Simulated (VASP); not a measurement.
# MgS: convergence, surface energy

MgS, slab, 20 atoms in the cell. PBE; PAW potentials S, Mg (PBE set). VASP 6.6.1.

Wanted: surface energy, atoms not relaxed within 0.02 J/m²; face levels within 0.04 eV.

Crystal: MgS, Fm-3m; Face: (2 1 1); Starting cell: bulk cell relaxed first with the same functional.

Face levels: vacuum level at each face, counted from the Fermi level.

The series start from vacuum (Å): 12; k spacing (1/Å): 0.35; Smearing SIGMA (eV): 0.05; Cutoff ENCUT (eV): 340; SCF threshold EDIFF (eV): 1e-6; PREC: Accurate; LREAL: .FALSE.; ALGO: Normal; atomic planes: 8. Each series keeps the choices made before it, and each single choice may use up half of a tolerance. Times cover all steps of a run.

## Vacuum (Å)

| Vacuum (Å) | Surface energy, atoms not relaxed (J/m²) | Face levels, largest deviation (eV) | Time (s) |
|---|---|---|---|
| 5 | 1.711 | 0.083 | 23 |
| 7 | 1.752 | 0.006 | 36 |
| 9 | 1.757 | 0.001 | 35 |
| 12 | 1.758 | 0.001 | 49 |
| 15 | 1.758 | 0.001 | 56 |
| 20 (reference) | 1.759 | 0.000 | 69 |

## k spacing (1/Å)

| k spacing (1/Å) | Surface energy, atoms not relaxed (J/m²) | Face levels, largest deviation (eV) | Time (s) |
|---|---|---|---|
| 0.8 | 1.703 | 0.054 | 14 |
| 0.6 | 1.732 | 0.062 | 18 |
| 0.45 | 1.746 | 0.101 | 25 |
| 0.35 | 1.752 | 0.065 | 36 |
| 0.25 | 1.754 | 0.002 | 42 |
| 0.2 (reference) | 1.761 | 0.000 | 71 |

## Smearing SIGMA (eV)

| Smearing SIGMA (eV) | Surface energy, atoms not relaxed (J/m²) | Face levels, largest deviation (eV) | Time (s) |
|---|---|---|---|
| 0.2 | 1.755 | 0.037 | 44 |
| 0.1 | 1.754 | 0.022 | 41 |
| 0.05 | 1.754 | 0.013 | 42 |
| 0.02 (reference) | 1.754 | 0.000 | 44 |

## Cutoff ENCUT (eV)

| Cutoff ENCUT (eV) | Surface energy, atoms not relaxed (J/m²) | Face levels, largest deviation (eV) | Time (s) |
|---|---|---|---|
| 210 | 1.754 | 0.001 | 20 |
| 260 | 1.753 | 0.001 | 25 |
| 300 | 1.754 | 0.001 | 42 |
| 340 | 1.754 | 0.001 | 42 |
| 390 | 1.754 | 0.000 | 49 |
| 470 (reference) | 1.754 | 0.000 | 76 |

## SCF threshold EDIFF (eV)

| SCF threshold EDIFF (eV) | Surface energy, atoms not relaxed (J/m²) | Face levels, largest deviation (eV) | Time (s) |
|---|---|---|---|
| 0.001 | 1.754 | 0.154 | 15 |
| 0.0001 | 1.754 | 0.005 | 18 |
| 1e-5 | 1.754 | 0.002 | 21 |
| 1e-6 | 1.754 | 0.000 | 20 |
| 1e-7 (reference) | 1.754 | 0.000 | 24 |

## PREC

| PREC | Surface energy, atoms not relaxed (J/m²) | Face levels, largest deviation (eV) | Time (s) |
|---|---|---|---|
| Accurate | 1.754 | 0.000 | 18 |
| Normal | 1.754 | 0.007 | 12 |

## LREAL

| LREAL | Surface energy, atoms not relaxed (J/m²) | Face levels, largest deviation (eV) | Time (s) |
|---|---|---|---|
| .FALSE. | 1.754 | 0.000 | 12 |
| Auto | 3.432 | 0.000 | 13 |

## ALGO

| ALGO | Surface energy, atoms not relaxed (J/m²) | Face levels, largest deviation (eV) | Time (s) |
|---|---|---|---|
| Normal | 1.754 | 0.000 | 12 |
| Fast | 1.754 | 0.013 | 12 |
| All | 1.754 | 0.008 | 15 |

## Atomic planes

| Atomic planes | Surface energy, atoms not relaxed (J/m²) | Face levels, largest deviation (eV) | Time (s) |
|---|---|---|---|
| 5 | 1.735 | 0.074 | 8.0 |
| 8 | 1.754 | 0.142 | 12 |
| 10 (reference) | 1.766 | 0.000 | 15 |

## Question

The rows run from the loosest to the tightest (no order: PREC, LREAL, ALGO). For each series: choose the loosest value from which every tighter one stays within half of the tolerance; where there is no order, keep the first row unless others stay within half of the tolerance and take at least 30 % less time, and then take the fastest.

## Answer

- vacuum (Å): 7
- k spacing (1/Å): 0.25
- Smearing SIGMA (eV): 0.05
- Cutoff ENCUT (eV): 210
- SCF threshold EDIFF (eV): 0.0001
- PREC: Normal
- LREAL: .FALSE.
- ALGO: Normal
- atomic planes: 10, the tightest run, since the next looser one is off by more than half of the tolerance (convergence isn't shown beyond it)

## All choices together

| Input | Surface energy, atoms not relaxed (J/m²) | Face levels, largest deviation (eV) | Time (s) |
|---|---|---|---|
| program defaults, 7 A of vacuum, k spacing 0.5 1/A (naive) | 1.744 | 0.077 | 8.8 |
| chosen settings | 1.768 | 0.034 | 21 |
| reference settings throughout | 1.774 | 0.000 | 701 |

The chosen settings stay within the tolerance of the reference run, but the reference itself isn't shown to be converged in: atomic planes.

Values of the reference run: Face levels: 4.556, 4.556 eV.

1 cheaper combination failed this check first and made the worst setting one step tighter.

## The input

INCAR.step1:
```
SYSTEM = MgS
ALGO = Normal ; EDIFF = 1E-4
ENCUT = 210 ; GGA = PE
ISMEAR = 0 ; KPAR = 4
LASPH = .True. ; LCHARG = .False.
LREAL = .False. ; LWAVE = .False.
NELM = 120 ; PREC = Normal
SIGMA = 0.05
```

INCAR.step2, as INCAR.step1 but for:
```
+ AMIN = 0.01
+ DIPOL = 0.5 0.5 0.5
+ IDIPOL = 3
+ LDIPOL = .True.
+ LVACPOTAV = .True.
+ LVHAR = .True.
```

KPOINTS.step1:
```
Automatic mesh
0
Gamma
  3 7 50
  0 0 0
```

KPOINTS.step2:
```
Automatic mesh
0
Gamma
  3 7 1
  0 0 0
```

POSCAR.step1:
```
MgS
1.0
    9.0471241682      0.0000000000      0.0000000000
    0.0000000000      3.6934729752      0.0000000000
   -3.0157080561      1.8467364877      1.0662138083
S Mg
1 1
Direct
    0.5000000000      0.0000000000      0.0000000000
    0.0000000000      0.0000000000      0.0000000000
```

POSCAR.step2:
```
MgS
1.0
    9.0471241682      0.0000000000      0.0000000000
    0.0000000000      3.6934729752      0.0000000000
    0.0000000000      0.0000000000     18.5959242737
S Mg
10 10
Direct
    0.3333333333      0.2500000000      0.2419885096
    0.0000000000      0.7500000000      0.2993243964
    0.6666666667      0.2500000000      0.3566602831
    0.3333333333      0.7500000000      0.4139961698
    0.0000000000      0.2500000001      0.4713320566
    0.6666666666      0.7500000001      0.5286679434
    0.3333333333      0.2500000001      0.5860038302
    0.0000000000      0.7500000001      0.6433397169
    0.6666666666      0.2500000001      0.7006756036
    0.3333333333      0.7500000001      0.7580114904
    0.8333333333      0.2500000000      0.2419885096
    0.5000000000      0.7500000000      0.2993243964
    0.1666666667      0.2500000000      0.3566602831
    0.8333333333      0.7500000000      0.4139961698
    0.5000000000      0.2500000001      0.4713320566
    0.1666666666      0.7500000001      0.5286679434
    0.8333333333      0.2500000001      0.5860038302
    0.5000000000      0.7500000001      0.6433397169
    0.1666666666      0.2500000001      0.7006756036
    0.8333333333      0.7500000001      0.7580114904
```

Commands (each step's output is kept before the next begins):
```
cat potpaw_PBE.64/S/POTCAR potpaw_PBE.64/Mg/POTCAR > POTCAR
cp INCAR.step1 INCAR
cp KPOINTS.step1 KPOINTS
cp POSCAR.step1 POSCAR
mpirun -np 4 vasp_std > vasp.out
rm WAVECAR CHG
cp INCAR.step2 INCAR
cp KPOINTS.step2 KPOINTS
cp POSCAR.step2 POSCAR
mpirun -np 4 vasp_std > vasp.out
```

Limits: The program found no field-free region, so the vacuum level is rough; the atoms keep their starting positions, so the number serves for convergence, not as the relaxed result.

The chosen input took VASP 6.6.1 21 s on 4 cores (Intel Xeon 6975P-C (Granite Rapids)), a shared host.

## An input that fails: LDIPOL without a direction

It runs to its end, but against the unchanged starting input it is off by 10.014 J/m² in the surface energy, atoms not relaxed, 0.575 eV in the face levels.

Changes against the starting input:
```
(step 2)
- IDIPOL = 3
```
